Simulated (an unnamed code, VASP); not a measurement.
# Cross-check of GaP between VASP and the unnamed code, part 2 of 2

One calculation is typed for both programs; each brings its own data sets. How far apart do they land? The cell is taken from a series of runs on this material, whose earlier steps may have relaxed, scaled, displaced or heated it; both programs get it as it stands.

VASP 6.6.1 and the unnamed code.

So far: Starting point; VASP: zone-centre phonons, PBE, pair 1; the unnamed code: zone-centre phonons, PBE, pair 1; Differences.

**5. VASP: zone-centre phonons, PBE, pair 2**

Level of this step: PBE; plane waves and PAW (P, Ga_d) (VASP).

Second derivatives magnify differences that forces hide, and they need a tight electronic threshold. The cell compared in this pair holds 42.21 Å³, against 41.98 Å³ for the pair before.

The input, INCAR:

```
SYSTEM = GaP
PREC = Accurate
ENCUT = 500
EDIFF = 1E-08
NELM = 120
ISMEAR = 0
SIGMA = 0.01
LREAL = .FALSE.
ALGO = Normal
GGA = PE
NBANDS = 15
LORBIT = 11
LWAVE = .FALSE.
LCHARG = .FALSE.
ISIF = 2
IBRION = 8
LASPH = .TRUE.
GGA_COMPAT = .FALSE.
EFERMI = MIDGAP
KPAR = 2
```

The input, POSCAR:

```
GaP
1.0
    0.0278997629      2.7804253715      2.7304763218
    2.7804253715      0.0278997629      2.7304763218
    2.8083251344      2.8083251344      0.0000000000
P Ga
1 1
Direct
    0.7512771400      0.7512771400      0.7487228600
    0.9987228600      0.9987228600      0.0012771400
```

The input, KPOINTS:

```
Automatic mesh
0
Gamma
12 12 12
0 0 0
```

PAW data sets: P and Ga_d (PBE family, release 64).

Run with:

```sh
$ mpirun -np 2 vasp_std
```

Numbers of over 12 decimals in the logs are rounded to 6 here.

Log:

```text
[... set-up lines as in an earlier step ...]
 entering main loop
       N       E                     dE             d eps       ncg     rms          rms(c)
DAV:   1     0.797967752824E+02    0.79797E+02   -0.89108E+03  8621   0.166E+03
DAV:   2    -0.313001614235E+01   -0.82927E+02   -0.79326E+02  9548   0.313E+02
DAV:   3    -0.927163145834E+01   -0.61416E+01   -0.61177E+01 10304   0.681E+01
DAV:   4    -0.937660252811E+01   -0.10497E+00   -0.10493E+00 10577   0.969E+00
[...]
DAV:  13    -0.912124398513E+01   -0.37302E-06   -0.10142E-06 10516   0.829E-03    0.172E-03
DAV:  14    -0.912124396779E+01    0.17339E-07   -0.44371E-08 10892   0.228E-03    0.120E-03
DAV:  15    -0.912124396905E+01   -0.12597E-08   -0.41925E-09  8134   0.489E-04
   1 F= -.91212440E+01 E0= -.91212440E+01  d E =0.000000E+00
 Linear response reoptimize wavefunctions to high precision
DAV:   1    -0.912124397130E+01   -0.22524E-08   -0.11835E-09  7932   0.348E-04
DAV:   2    -0.912124397133E+01   -0.24102E-10   -0.18477E-10  5894   0.122E-04
 Linear response DOF=           4
 Linear response progress:
[...]
RMM:  12    -0.162885428927E+00    0.12747E-07   -0.14160E-07 55724   0.125E-04    0.206E-06
RMM:  13    -0.162885418704E+00    0.10223E-07   -0.78707E-08 55799   0.645E-05    0.217E-06
RMM:  14    -0.162885421090E+00   -0.23862E-08   -0.44319E-08 53429   0.367E-05    0.481E-07
 first order change of Fermi-energy   0.10173E-04
 force on displaced ion       2 direction 1 :  -9.050   0.239   0.002
 Linear response progress:
  Degree of freedom:   4/  4
       N       E                     dE             d eps       ncg     rms          rms(c)
RMM:   1    -0.163961193011E+00   -0.16396E+00    0.82080E-02 10586   0.804E+00
RMM:   2    -0.162602951015E+00    0.13582E-02   -0.24341E-02 16074   0.137E+00    0.502E-02
RMM:   3    -0.162990594660E+00   -0.38764E-03   -0.39208E-03 16977   0.420E-01    0.374E-02
RMM:   4    -0.162799579246E+00    0.19102E-03   -0.14247E-03 17644   0.168E-01    0.142E-02
[...]
RMM:   8    -0.162775556590E+00    0.91281E-07   -0.35743E-07 17793   0.287E-03    0.705E-05
RMM:   9    -0.162775120720E+00    0.43587E-06   -0.93389E-08 17323   0.119E-03    0.236E-05
RMM:  10    -0.162775130666E+00   -0.99468E-08   -0.49585E-08 17780   0.543E-04    0.136E-05
 first order change of Fermi-energy   0.59943E+00
 force on displaced ion       2 direction 3 :   0.000   0.000  -9.062
 Linear response finished
```

Hardware: 2 MPI ranks of Intel Xeon Platinum 8175M at 2.50GHz (Skylake/Cascade Lake), shared host.

From OUTCAR (step 5):

```text
  Total       -0.3373983     -0.3373983     -0.0083126     -0.3275840      0.0000000      0.0000000
  in kB      -12.8057883    -12.8057883     -0.3155021    -12.4332898      0.0000000      0.0000000
  external PRESSURE =      -8.6423596 kB  Pullay stress =       0.0000000 kB

 POSITION                                       TOTAL-FORCE (eV/Angst)
 -----------------------------------------------------------------------------------
      4.21249      4.21249      4.10269         0.000000      0.000000     -0.001648
      2.80833      2.80833      5.45398        -0.000000     -0.000000      0.001648
 -----------------------------------------------------------------------------------
    total drift:                                0.000013      0.000013      0.000327

[... 1 part as in an earlier step ...]

[... 1 further part left out ...]
```

**6. The unnamed code: zone-centre phonons, PBE, pair 2**

The same cell, functional and mesh now go to the unnamed code, which takes its cutoff from its data sets.

The cell is taken from a series of runs on this material, whose earlier steps may have relaxed, scaled, displaced or heated it; both programs get it as it stands.

The input, input.yaml:

```yaml
crystal:
  lattice:
    - [0.0278997629, 2.7804253715, 2.7304763218]
    - [2.7804253715, 0.0278997629, 2.7304763218]
    - [2.8083251344, 2.8083251344, 0.0]
  atoms:
    - { symbol: P, position: [0.75127714, 0.75127714, 0.74872286] }
    - { symbol: Ga, position: [-0.00127714, -0.00127714, 0.00127714] }
kpoints:
  mp_grid: { grid: [12, 12, 12] }
hamiltonian:
  xc: pbe
  pseudopotentials: { kind: paw, paw: { folder: soft_1 } }
scf:
  occupations: { method: fixed }
output:
  eigenvalues: true
phonons:
  method: dfpt
```

Run with:

```sh
$ dft run input.yaml --threads 4 --pin off --max-ram 10240MiB --backend cpu --events-out ev --progress --plain --runs-dir out
```

Log:

```text
[...]
Crystal: 2 atoms, lattice volume = 42.213 Å³
Basis set: ecut = 420 eV, 861 PW (Γ), exchange–correlation on 54×54×54 points (8 copies of the dense FFT grid, shifted against one another)
Bands: 13, of which v1, the nominal top of the filled ones, is band 9 counted from 1 (8 counted from 0)
Symmetry: 4 space group operations
k-points: 476 of 1728 (irreducible under 2 space group operations, time reversal used)
[...]
k-point 1: bands = [... 5 lower, -5.5445, 5.5826, 6.4730, 6.4844, 8.6106, 10.5038, 10.6088, 10.7310]
  k-point 2: bands = [... 5 lower, -5.2976, 4.1424, 6.2347, 6.2447, 8.8425, 10.8943, 11.0678, 11.4102]
  k-point 475: bands = [... 5 lower, -2.8057, 0.0723, 3.8276, 4.0491, 8.1020, 8.4200, 16.7771, 16.8705]
[...]
ASR residual: 1.767e-4 → 0.000e0 eV/Å²; symmetrization residual: 1.841e-6 eV/Å²
  ASR residual per site (eV/Å²): 7.51e-5 1.77e-4
  Γ frequencies (cm⁻¹): 0.00 0.00 0.00 335.02 339.64 344.14
[...]
[key lines of the parts left out:]
SCF converged after 9 iterations
Free energy (F): -4539.558374 eV
Fermi energy:    6.613951 eV
```

It took 33 s on 4 threads of Arm Neoverse V1, shared host; peak memory 1 GiB.

**7. Comparison**

The two programs side by side:

| quantity | unnamed code | VASP | difference |
| --- | --- | --- | --- |
| optical mode 1 (cm⁻¹) | 335.0 | 334.0 | +0.31 % |
| optical mode 2 (cm⁻¹) | 339.6 | 338.7 | +0.29 % |
| optical mode 3 (cm⁻¹) | 344.1 | 343.0 | +0.34 % |

Modes are paired by rising frequency, not by their patterns, so a pair may set unlike modes beside each other; they are those without the splitting of longitudinal modes.

**8. Results**

```
r.m.s. difference of the optical zone-centre modes, each program's sorted by frequency (zone-centre phonons, PBE, pair 1) : 1.2 cm⁻¹
r.m.s. difference of the optical zone-centre modes, each program's sorted by frequency (zone-centre phonons, PBE, pair 2) : 1.1 cm⁻¹
```

In words: The r.m.s. difference of the optical zone-centre modes, each program's sorted by frequency is 1.2 cm⁻¹ (zone-centre phonons, PBE, pair 1). Such differences can come from data sets, numerical settings and the points named under the comparisons, not from the functional's error against experiment.

[Lines on the potential files, build, host, timing and source positions are cut from VASP's logs without a mark.]

[Logs are printed without paths, hosts, clocks, repeated set-up lines and the standing remarks that a program may print on its own settings, such as how far it seeks lower states.]

[Hosts, paths, dates, database ids (printed as entryN), source tags and the programs' standing remarks are cut or masked in the printed files.]

[VASP runs that did not converge can be left out without a line of their own.]
